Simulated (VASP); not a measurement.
# HfOs (Pm-3m) in VASP: a series of runs, part 2 of 2

VASP 6.6.1. The steps go on from the part before.

## 3. Electric field gradients, PBEsol (16.31 Å³/atom)

This run uses another cell than the first one, of 16.31 Å³/atom.

Contents of INCAR:

```
SYSTEM = HfOs
  PREC = Accurate
  ENCUT = 520
  EDIFF = 1E-8
  ISMEAR = -1
  SIGMA = 0.05
  LREAL = .FALSE.
  LASPH = .TRUE.
  NELM = 100
  ALGO = Normal
  ISIF = 2
  LWAVE = .FALSE.
  LCHARG = .FALSE.
  GGA = PS
  LEFG = .TRUE.
  NBANDS = 16
```

Contents of KPOINTS:

```
Automatic mesh
0
G
  10 10 10
  0 0 0
```

Contents of POSCAR:

```
HfOs
1.0
    3.1952243635      0.0000000000      0.0000000000
    0.0000000000      3.1952243635      0.0000000000
    0.0000000000      0.0000000000      3.1952243635
Hf Os
1 1
Direct
    0.0000000000      0.0000000000      0.0000000000
    0.5000000000      0.5000000000      0.5000000000
```

Potentials or basis: VASP PAW PBE potentials, release 64 (Hf_pv, Os).

On the command line:

```sh
$ cat potpaw_PBE.64/Hf_pv/POTCAR potpaw_PBE.64/Os/POTCAR > POTCAR
$ mpirun -np 1 vasp_std > vasp.out
```

OUTCAR:

```text
SYSTEM = HfOs
   PREC = Accurate
   ENCUT = 520
   EDIFF = 1E-8
   ISMEAR = -1
   LREAL = .FALSE.
   LASPH = .TRUE.
   NELM = 100
   ISIF = 2
   GGA = PS

 ion  position               nearest neighbor table
   1  0.000  0.000  0.000-   2 2.77   2 2.77   2 2.77   2 2.77   2 2.77   2 2.77   2 2.77   2 2.77

   2  0.500  0.500  0.500-   1 2.77   1 2.77   1 2.77   1 2.77   1 2.77   1 2.77   1 2.77   1 2.77

  LATTYP: Found a simple cubic cell.
 ALAT       =     3.1952243635

  Lattice vectors:

 A1 = (   3.1952243635,   0.0000000000,   0.0000000000)
 A2 = (   0.0000000000,   3.1952243635,   0.0000000000)
 A3 = (   0.0000000000,   0.0000000000,   3.1952243635)

Analysis of symmetry for initial positions (statically):
=====================================================================
 Subroutine PRICEL returns:
 Original cell was already a primitive cell.

 Routine SETGRP: Setting up the symmetry group for a
 simple cubic supercell.

 Subroutine GETGRP returns: Found 48 space group operations
[... 645 lines left out ...]
     3.195224363  0.000000000  0.000000000     0.312967068  0.000000000  0.000000000
     0.000000000  3.195224363  0.000000000     0.000000000  0.312967068  0.000000000
     0.000000000  0.000000000  3.195224363     0.000000000  0.000000000  0.312967068

 POSITION                                       TOTAL-FORCE (eV/Angst)
 -----------------------------------------------------------------------------------
      0.00000      0.00000      0.00000         0.000000      0.000000      0.000000
      1.59761      1.59761      1.59761         0.000000      0.000000      0.000000
 -----------------------------------------------------------------------------------
    total drift:                                0.000000      0.000000     -0.000000

  FREE ENERGIE OF THE ION-ELECTRON SYSTEM (eV)
  ---------------------------------------------------
  free  energy   TOTEN  =       -24.1331510062 eV

  energy  without entropy=      -24.1307624501  energy(sigma->0) =      -24.13195673

 Electric field gradients (V/A^2)
---------------------------------------------------------------------
 ion       V_xx      V_yy      V_zz      V_xy      V_xz      V_yz
---------------------------------------------------------------------
   1      -0.000    -0.000     0.000     0.000     0.000     0.000
   2       0.000     0.000    -0.000     0.000     0.000    -0.000
---------------------------------------------------------------------

 Electric field gradients after diagonalization (V/A^2)
 (convention: |V_zz| > |V_xx| > |V_yy|)
----------------------------------------------------------------------
 ion       V_xx      V_yy      V_zz     asymmetry (V_yy - V_xx)/ V_zz
----------------------------------------------------------------------
   1      -0.000    -0.000     0.000       0.061
   2       0.000     0.000    -0.000       0.110
----------------------------------------------------------------------

           NMR quadrupolar parameters

 Cq : quadrupolar parameter    Cq=e*Q*V_zz/h
 eta: asymmetry parameters     (V_yy - V_xx)/ V_zz
 Q  : nuclear electric quadrupole moment in mb (millibarn)
----------------------------------------------------------------------
 ion       Cq(MHz)       eta       Q (mb)
----------------------------------------------------------------------
   1       0.000       0.061       1.000
   2      -0.000       0.110       1.000
----------------------------------------------------------------------
```

OSZICAR:

```text
N       E                     dE             d eps       ncg     rms          rms(c)
DAV:   1     0.703495357892E+02    0.70350E+02   -0.92920E+03  1792   0.108E+03
DAV:   2    -0.221910907937E+02   -0.92541E+02   -0.83650E+02  2136   0.288E+02
DAV:   3    -0.250787180920E+02   -0.28876E+01   -0.28533E+01  2336   0.384E+01
DAV:   4    -0.251010962711E+02   -0.22378E-01   -0.22375E-01  2120   0.407E+00
DAV:   5    -0.251013906385E+02   -0.29437E-03   -0.29436E-03  2360   0.379E-01    0.737E+01
DAV:   6    -0.243949414578E+02    0.70645E+00   -0.10137E+00  2416   0.730E+00    0.392E+01
DAV:   7    -0.242302734035E+02    0.16467E+00   -0.86434E-01  2304   0.667E+00    0.129E+01
DAV:   8    -0.241371511974E+02    0.93122E-01   -0.29510E-01  2384   0.428E+00    0.162E+00
DAV:   9    -0.241332244819E+02    0.39267E-02   -0.25173E-02  2304   0.125E+00    0.855E-01
DAV:  10    -0.241331498460E+02    0.74636E-04   -0.42052E-04  2200   0.164E-01    0.734E-02
DAV:  11    -0.241331519176E+02   -0.20716E-05   -0.12209E-05  2384   0.303E-02    0.137E-01
DAV:  12    -0.241331510741E+02    0.84342E-06   -0.59939E-06  2416   0.183E-02    0.661E-03
DAV:  13    -0.241331510817E+02   -0.75634E-08   -0.30265E-07  2208   0.438E-03    0.707E-03
DAV:  14    -0.241331510265E+02    0.55212E-07   -0.19197E-08  1808   0.112E-03    0.292E-03
DAV:  15    -0.241331510014E+02    0.25085E-07   -0.51125E-09  1272   0.592E-04    0.323E-04
DAV:  16    -0.241331510062E+02   -0.47983E-08   -0.50051E-10  1168   0.239E-04
   1 F= -.24133151E+02 E0= -.24131957E+02  d E =-.238856E-02
```

Run time: 54 s. Hardware: 1 thread of AMD EPYC 7R13, shared host; peak memory 0.13 GiB.

What came out:

- Free energy: -24.1332 eV
- Pressure: 5.5 GPa
- Band gap on the k mesh: zero (bands 9 and 10 overlap by 1.44 eV)
- Largest electric field gradient by atom: zero within the noise of the run

Caveat: the pressure is far from zero, so the cell isn’t at rest at this level; the potentials were made for another functional, which shifts forces and pressure; spin-orbit coupling is left out, which moves the levels of the heavy elements.

## 4. Electric field gradients, PBEsol (16.31 Å³/atom)

This run uses another cell than the first one, of 16.31 Å³/atom.

Contents of INCAR:

```
ALGO = Normal
EDIFF = 1E-8
ENCUT = 520
GGA = PS
ISIF = 2
ISMEAR = -1
LASPH = T
LCHARG = F
LEFG = T
LREAL = F
LWAVE = F
NBANDS = 16
NELM = 80
PREC = Accurate
SIGMA = 0.05
```

Contents of KPOINTS:

```
k-points
0
Gamma
  10 10 10
```

POSCAR is that of step 3.

Potentials or basis: VASP PAW PBE potentials, release 64 (Hf_pv, Os).

On the command line:

```sh
$ cat potpaw_PBE.64/Hf_pv/POTCAR potpaw_PBE.64/Os/POTCAR > POTCAR
$ mpirun -np 1 vasp_std > vasp.out
```

OUTCAR:

```text
EDIFF = 1E-8
   ENCUT = 520
   GGA = PS
   ISIF = 2
   ISMEAR = -1
   LASPH = T
   LREAL = F
   NELM = 80
   PREC = Accurate

 ion  position               nearest neighbor table
   1  0.000  0.000  0.000-   2 2.77   2 2.77   2 2.77   2 2.77   2 2.77   2 2.77   2 2.77   2 2.77

   2  0.500  0.500  0.500-   1 2.77   1 2.77   1 2.77   1 2.77   1 2.77   1 2.77   1 2.77   1 2.77

  LATTYP: Found a simple cubic cell.
 ALAT       =     3.1952243635

  Lattice vectors:

 A1 = (   3.1952243635,   0.0000000000,   0.0000000000)
 A2 = (   0.0000000000,   3.1952243635,   0.0000000000)
 A3 = (   0.0000000000,   0.0000000000,   3.1952243635)

[... 667 lines left out ...]
  free  energy   TOTEN  =       -24.1331510062 eV

  energy  without entropy=      -24.1307624501  energy(sigma->0) =      -24.13195673

 Electric field gradients (V/A^2)
---------------------------------------------------------------------
 ion       V_xx      V_yy      V_zz      V_xy      V_xz      V_yz
---------------------------------------------------------------------
   1      -0.000    -0.000     0.000     0.000     0.000     0.000
   2       0.000     0.000    -0.000     0.000     0.000    -0.000
---------------------------------------------------------------------

 Electric field gradients after diagonalization (V/A^2)
 (convention: |V_zz| > |V_xx| > |V_yy|)
----------------------------------------------------------------------
 ion       V_xx      V_yy      V_zz     asymmetry (V_yy - V_xx)/ V_zz
----------------------------------------------------------------------
   1      -0.000    -0.000     0.000       0.061
   2       0.000     0.000    -0.000       0.110
----------------------------------------------------------------------

           NMR quadrupolar parameters

 Cq : quadrupolar parameter    Cq=e*Q*V_zz/h
 eta: asymmetry parameters     (V_yy - V_xx)/ V_zz
 Q  : nuclear electric quadrupole moment in mb (millibarn)
----------------------------------------------------------------------
 ion       Cq(MHz)       eta       Q (mb)
----------------------------------------------------------------------
   1       0.000       0.061       1.000
   2      -0.000       0.110       1.000
----------------------------------------------------------------------
```

OSZICAR:

```text
N       E                     dE             d eps       ncg     rms          rms(c)
DAV:   1     0.703495357892E+02    0.70350E+02   -0.92920E+03  1792   0.108E+03
DAV:   2    -0.221910907937E+02   -0.92541E+02   -0.83650E+02  2136   0.288E+02
DAV:   3    -0.250787180920E+02   -0.28876E+01   -0.28533E+01  2336   0.384E+01
DAV:   4    -0.251010962711E+02   -0.22378E-01   -0.22375E-01  2120   0.407E+00
DAV:   5    -0.251013906385E+02   -0.29437E-03   -0.29436E-03  2360   0.379E-01    0.737E+01
DAV:   6    -0.243949414578E+02    0.70645E+00   -0.10137E+00  2416   0.730E+00    0.392E+01
DAV:   7    -0.242302734035E+02    0.16467E+00   -0.86434E-01  2304   0.667E+00    0.129E+01
DAV:   8    -0.241371511974E+02    0.93122E-01   -0.29510E-01  2384   0.428E+00    0.162E+00
DAV:   9    -0.241332244819E+02    0.39267E-02   -0.25173E-02  2304   0.125E+00    0.855E-01
DAV:  10    -0.241331498460E+02    0.74636E-04   -0.42052E-04  2200   0.164E-01    0.734E-02
DAV:  11    -0.241331519176E+02   -0.20716E-05   -0.12209E-05  2384   0.303E-02    0.137E-01
DAV:  12    -0.241331510741E+02    0.84342E-06   -0.59939E-06  2416   0.183E-02    0.661E-03
DAV:  13    -0.241331510817E+02   -0.75634E-08   -0.30265E-07  2208   0.438E-03    0.707E-03
DAV:  14    -0.241331510265E+02    0.55212E-07   -0.19197E-08  1808   0.112E-03    0.292E-03
DAV:  15    -0.241331510014E+02    0.25085E-07   -0.51125E-09  1272   0.592E-04    0.323E-04
DAV:  16    -0.241331510062E+02   -0.47983E-08   -0.50051E-10  1168   0.239E-04
   1 F= -.24133151E+02 E0= -.24131957E+02  d E =-.238856E-02
```

stdout:

```text
POSCAR found type information on POSCAR HfOs
 POSCAR found :  2 types and       2 ions
 scaLAPACK will be used
 -----------------------------------------------------------------------------
|                                                                             |
|                                                                             |
|     You enforced a specific xc type in the INCAR file but a different       |
|     I HOPE YOU KNOW WHAT YOU ARE DOING!                                     |
|                                                                             |
 -----------------------------------------------------------------------------

 LDA part: xc-table for (Slater+PW92), standard interpolation
 POSCAR, INCAR and KPOINTS ok, starting setup
 FFT: planning ... GRIDC
 FFT: planning ... GRID_SOFT
 FFT: planning ... GRID
 WAVECAR not read
 entering main loop
ion   1

ion   2
```

It took 47 s on 1 thread of AMD EPYC 7R13, shared host; peak memory 0.13 GiB.

Results:

| Property | Result |
| --- | --- |
| Free energy | -24.1332 eV |
| Pressure | 5.5 GPa |
| Band gap on the k mesh | zero (bands 9 and 10 overlap by 1.44 eV) |
| Largest electric field gradient by atom | zero within the noise of the run |

Caveat: the pressure is far from zero, so the cell isn’t at rest at this level; the potentials were made for another functional, which shifts forces and pressure; spin-orbit coupling is left out, which moves the levels of the heavy elements.
